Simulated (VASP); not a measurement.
# SrNi2As2 (I4/mmm) in VASP: single point with PBEsol

Aim: the single point of SrNi2As2 with PBEsol.

Program: VASP 6.6.1. These are calculated values, not measurements. Logs are shortened: lines on timing, memory, paths and dates and some standing lists are left out, and cuts for length are marked.

## (1) The cell of the first run

The structure is tetragonal, space group I4/mmm (No. 139). The conventional cell has a = 4.123 Å, b = 4.123 Å, c = 11.083 Å, α = 90.00°, β = 90.00°, γ = 90.00°. Sr (site symmetry 4/mmm) has 10 As at 3.34 to 3.91 Å and 8 Ni at 3.45 Å and 4 Sr at 4.12 Å within 4.4 Å. Ni (site symmetry -4m2) has 4 As at 2.36 Å and 4 Ni at 2.92 Å within 3.1 Å. As (site symmetry 4mm) has 4 Ni at 2.36 Å within 3.1 Å.

## (2) Single point, PBEsol (18.84 Å³/atom)

INCAR

```
SYSTEM = SrNi2As2
ALGO     = Fast           ! electronic algorithm
EDIFF    = 1E-7           ! SCF threshold, eV
ENCUT    = 520            ! plane-wave cutoff, eV
GGA      = PS             ! functional
ISIF     = 2              ! what is computed and relaxed
ISMEAR   = 0              ! smearing method
LASPH    = .True.         ! aspherical terms in the spheres
LCHARG   = .False.        ! write CHGCAR
LREAL    = .False.        ! projectors in reciprocal space
LWAVE    = .False.        ! write WAVECAR
NBANDS   = 28             ! bands
NELM     = 80             ! most SCF steps
PREC     = Accurate       ! precision mode
SIGMA    = 0.1            ! smearing width, eV
```

KPOINTS

```
k-points
0
Gamma
  12 12 12
  0 0 0
```

POSCAR

```
SrNi2As2
1.0
   -2.0614254978      2.0614254978      5.5414631257
    2.0614254978     -2.0614254978      5.5414631257
    2.0614254978      2.0614254978     -5.5414631257
Sr Ni As
1 2 2
Direct
    0.0000000000      0.0000000000      0.0000000000
    0.7500000000      0.2500000000      0.5000000000
    0.2500000000      0.7500000000      0.5000000000
    0.6471970111      0.6471970111      0.0000000000
    0.3528029889      0.3528029889      0.0000000000
```

Potentials or basis: VASP PAW PBE potentials, release 64 (Sr_sv, Ni, As).

Command:

```
> cat potpaw_PBE.64/Sr_sv/POTCAR potpaw_PBE.64/Ni/POTCAR potpaw_PBE.64/As/POTCAR > POTCAR
> mpirun -np 1 vasp_std > vasp.out
```

OUTCAR:

```text
SYSTEM = SrNi2As2
   EDIFF = 1E-7
   ENCUT = 520
   GGA = PS
   ISIF = 2
   ISMEAR = 0
   LASPH = .True.
   LREAL = .False.
   NELM = 80
   PREC = Accurate

 ion  position               nearest neighbor table
   1  0.000  0.000  0.000-   4 3.34   4 3.34   4 3.34   5 3.34   4 3.34   5 3.34   5 3.34   5 3.34
                             2 3.45   3 3.45   2 3.45   3 3.45   2 3.45   2 3.45   3 3.45   3 3.45
   2  0.750  0.250  0.500-   5 2.36   4 2.36   5 2.36   4 2.36   3 2.92   3 2.92   3 2.92   3 2.92
                             1 3.45   1 3.45   1 3.45   1 3.45
   3  0.250  0.750  0.500-   5 2.36   4 2.36   5 2.36   4 2.36   2 2.92   2 2.92   2 2.92   2 2.92
                             1 3.45   1 3.45   1 3.45   1 3.45
   4  0.647  0.647  0.000-   3 2.36   2 2.36   2 2.36   3 2.36   1 3.34   1 3.34   1 3.34   1 3.34
                             1 3.91
   5  0.353  0.353  0.000-   2 2.36   3 2.36   3 2.36   2 2.36   1 3.34   1 3.34   1 3.34   1 3.34
                             1 3.91

  LATTYP: Found a body centered tetragonal cell.
 ALAT       =     4.1228509956
 C/A-ratio  =     2.6881704586

  Lattice vectors:

 A1 = (  -2.0614254978,   2.0614254978,   5.5414631257)
 A2 = (   2.0614254978,  -2.0614254978,   5.5414631257)
 A3 = (   2.0614254978,   2.0614254978,  -5.5414631257)

Analysis of symmetry for initial positions (statically):
=====================================================================
 Subroutine PRICEL returns:
 Original cell was already a primitive cell.

 Routine SETGRP: Setting up the symmetry group for a
 body centered tetragonal supercell.

 Subroutine GETGRP returns: Found 16 space group operations
 (whereof 16 operations were pure point group operations)
 out of a pool of 16 trial point group operations.

The static configuration has the point symmetry D_4h.

Analysis of symmetry for dynamics (positions and initial velocities):
=====================================================================
 Subroutine PRICEL returns:
 Original cell was already a primitive cell.

 Routine SETGRP: Setting up the symmetry group for a
 body centered tetragonal supercell.

 Subroutine GETGRP returns: Found 16 space group operations
 (whereof 16 operations were pure point group operations)
 out of a pool of 16 trial point group operations.

The dynamic configuration has the point symmetry D_4h.

 Subroutine INISYM returns: Found 16 space group operations
 (whereof 16 operations are pure point group operations),
 and found     1 'primitive' translations

[... 104 lines left out ...]
   IBRION =     -1    ionic relax: 0-MD 1-quasi-New 2-CG
   NFREE  =      0    steps in history (QN), initial steepest desc. (CG)
   ISIF   =      2    stress and relaxation
   ISYM   =      2    0-nonsym 1-usesym 2-fastsym
   POTIM  = 0.5000    time-step for ionic-motion
   TEBEG  =    0.0;   TEEND  =   0.0 temperature during run
   PSTRESS=    0.0 pullay stress
   NELECT =      40.0000    total number of electrons
   NUPDOWN=      -1.0000    fix difference up-down
   EMIN   =  10.00;   EMAX   =-10.00  energy-range for DOS
   EFERMI =   0.00;   METHOD = LEGACY
   ISMEAR =     0;   SIGMA  =   0.10  broadening in eV -4-tet -1-fermi 0-gaus
   EFERMI_NEDOS =   21; number of points for ismear=-14 and -15
   IALGO  =     68    algorithm
   IMIX   =      4    mixing-type and parameters
     AMIX     =   0.40;   BMIX     =  1.00
     AMIX_MAG =   1.60;   BMIX_MAG =  1.00
  volume/ion in A,a.u.               =      18.84       127.13
  Fermi-wavevector in a.u.,A,eV,Ry     =   1.230519  2.325343 20.601622  1.514177
  Thomas-Fermi vector in A             =   2.365364
   LORBIT       =      0    0 simple, 1 ext, 2 COOP (PROOUT), +10 PAW based schemes
   GGA     = PS    functional components
   LHFCALC =     F    Hartree Fock is set to
   AEXX    =    0.0000 exact exchange contribution
   IVDW    =     0    specifies the selected vdW correction
   LEPSILON=     F    determine dielectric tensor
   LRPA    =     F    only Hartree local field effects (RPA)
 non-spin polarized calculation
 RMM-DIIS sequential band-by-band and
 Gauss-broadening in eV      SIGMA  =   0.10
  energy-cutoff  :      520.00
  volume of cell :       94.19
 maximum number of plane-waves:      2560
   NGX = 23   NGY = 23   NGZ = 23

 number of electron      40.0000004 magnetization

 Free energy of the ion-electron system (eV)
  ---------------------------------------------------
  ext. energy  EPLUGINS =         0.00000000
  ---------------------------------------------------
  free energy    TOTEN  =       -27.74053604 eV

  energy without entropy =      -27.72225163  energy(sigma->0) =      -27.73139384

 E-fermi :   5.6619     XC(G=0): -10.7022

 val. band max:        5.6591321145   @ k =  -0.4167   0.1667   0.0000
 cond. band min:       5.6621821869   @ k =  -0.1667   0.1667   0.1667
 fundamental gap:      0.0030500724
 Fermi energy:         5.6619219433

 k-point     1 :       0.0000    0.0000    0.0000
  band No.  band energies     occupation
      1     -29.6254      2.00000
      2     -11.6991      2.00000
      3     -11.6453      2.00000
      4     -11.6453      2.00000
      5      -7.0124      2.00000
      6      -4.8463      2.00000
[... 733 lines left out ...]
     27      10.6765      0.00000
     28      10.9036      0.00000

 [... further k-points ...]

------------------------ aborting loop because EDIFF is reached ----------------------------------------

  FORCE on cell =-STRESS in cart. coord.  units (eV):
  Direction    XX          YY          ZZ          XY          YZ          ZX
  --------------------------------------------------------------------------------------
  -------------------------------------------------------------------------------------
  Total       -2.3907291     -2.3907291     -2.5191364      0.0000000      0.0000000      0.0000000
  in kB      -40.6650411    -40.6650411    -42.8491829      0.0000000      0.0000000      0.0000000
  external PRESSURE =     -41.3930883 kB  Pullay stress =       0.0000000 kB

 VOLUME and BASIS-vectors are now :
 -----------------------------------------------------------------------------
  energy-cutoff  :      520.00
  volume of cell :       94.19
      direct lattice vectors                 reciprocal lattice vectors
    -2.061425498  2.061425498  5.541463126     0.000000000  0.242550604  0.090228878
     2.061425498 -2.061425498  5.541463126     0.242550604  0.000000000  0.090228878
     2.061425498  2.061425498 -5.541463126     0.242550604  0.242550604  0.000000000

 POSITION                                       TOTAL-FORCE (eV/Angst)
 -----------------------------------------------------------------------------------
      0.00000      0.00000      0.00000         0.000000      0.000000      0.000000
      0.00000      2.06143      2.77073         0.000000      0.000000      0.000000
      2.06143      0.00000      2.77073         0.000000      0.000000      0.000000
      0.00000      0.00000      7.17284         0.000000      0.000000     -0.027085
      0.00000      0.00000      3.91009        -0.000000     -0.000000      0.027085
 -----------------------------------------------------------------------------------
    total drift:                                0.000000     -0.000000      0.000000

  FREE ENERGIE OF THE ION-ELECTRON SYSTEM (eV)
  ---------------------------------------------------
  free  energy   TOTEN  =       -27.7405360404 eV

  energy  without entropy=      -27.7222516307  energy(sigma->0) =      -27.73139384
```

OSZICAR:

```text
N       E                     dE             d eps       ncg     rms          rms(c)
DAV:   1     0.284956235630E+03    0.28496E+03   -0.17949E+04  9128   0.150E+03
DAV:   2    -0.613048094223E+01   -0.29109E+03   -0.28065E+03  9196   0.333E+02
DAV:   3    -0.294670312566E+02   -0.23337E+02   -0.22726E+02 11036   0.105E+02
[... 16 lines left out ...]
RMM:  20    -0.277405351456E+02   -0.98793E-06   -0.81562E-06 14886   0.102E-02    0.283E-03
RMM:  21    -0.277405358358E+02   -0.69021E-06   -0.36615E-06 13897   0.742E-03    0.330E-03
RMM:  22    -0.277405358599E+02   -0.24147E-07   -0.19010E-06 13420   0.558E-03    0.936E-04
RMM:  23    -0.277405359673E+02   -0.10738E-06   -0.87840E-07 10269   0.380E-03    0.655E-04
RMM:  24    -0.277405360404E+02   -0.73070E-07   -0.58558E-07  9929   0.328E-03
   1 F= -.27740536E+02 E0= -.27731394E+02  d E =-.182844E-01
```

stdout:

```text
POSCAR found type information on POSCAR SrNiAs
[... 80 lines left out ...]
 num prob  num prob  num prob  num prob  num prob  num prob  num prob  num prob  num prob  num prob  num prob  num prob  num prob  num prob  num prob  num prob  num prob  num prob  num prob  num prob  num prob  num prob  num prob  num prob  num prob  num prob  num prob  num prob  num prob  num prob  num prob  num prob  num prob  num prob  num prob  num prob  num prob  num prob  num prob  num prob  num prob  num prob  num prob  num prob  num prob  num prob  num prob  num prob  num prob  num prob  num prob  num prob  num prob  num prob  num prob  num prob  num prob  num prob  num prob  num prob  num prob  num prob  num prob  num prob  num prob  num prob  num prob  num prob  num prob  num prob  num prob  num prob  num prob  num prob  num prob  num prob  num prob  num prob  num prob  num prob  num pro
```

It took 34 min on 1 thread of AMD EPYC 7R43 (Zen 3), shared host; peak memory 0.61 GiB.

What came out:

```yaml
Free_energy: -27.7405 eV
Pressure: -4.1 GPa
Largest_force: 0.027 eV/Å
Band_gap_on_the_k_mesh: zero (bands 20 and 21 overlap by 1.72 eV)
```

Forces in eV/Å, atoms in the order of the input:
```
Sr   0.000  0.000  0.000
Ni   0.000  0.000  0.000
Ni   0.000  0.000  0.000
As   0.000  0.000 -0.027
As   0.000  0.000  0.027
```

Stress tensor (GPa, compression positive):
```
-4.07  0.00  0.00
 0.00 -4.07  0.00
 0.00  0.00 -4.28
```

Levels at points of the mesh, in eV from the Fermi level:
| k point | band 16 | band 17 | band 18 | band 19 | band 20 | band 21 | band 22 | band 23 | band 24 | band 25 |
| --- | --- | --- | --- | --- | --- | --- | --- | --- | --- | --- |
| (0.00, 0.00, 0.00) | -1.42 | -1.24 | -1.24 | -0.91 | 0.84 | 1.39 | 1.39 | 2.33 | 2.66 | 2.95 |
| (0.50, 0.00, 0.00) | -1.99 | -1.64 | -1.43 | 0.12 | 0.44 | 0.57 | 0.90 | 2.44 | 3.35 | 3.51 |
| (0.50, 0.50, 0.00) | -1.57 | -1.56 | -1.38 | -1.30 | -0.74 | -0.72 | -0.63 | 3.30 | 4.29 | 5.19 |
| (0.50, 0.50, 0.50) | -1.12 | -1.12 | -0.91 | -0.20 | 0.12 | 0.99 | 1.81 | 1.81 | 1.94 | 4.75 |

Caveat: the cell stands under tension; the PAW data sets were made with another functional, which shifts forces and pressure a little.
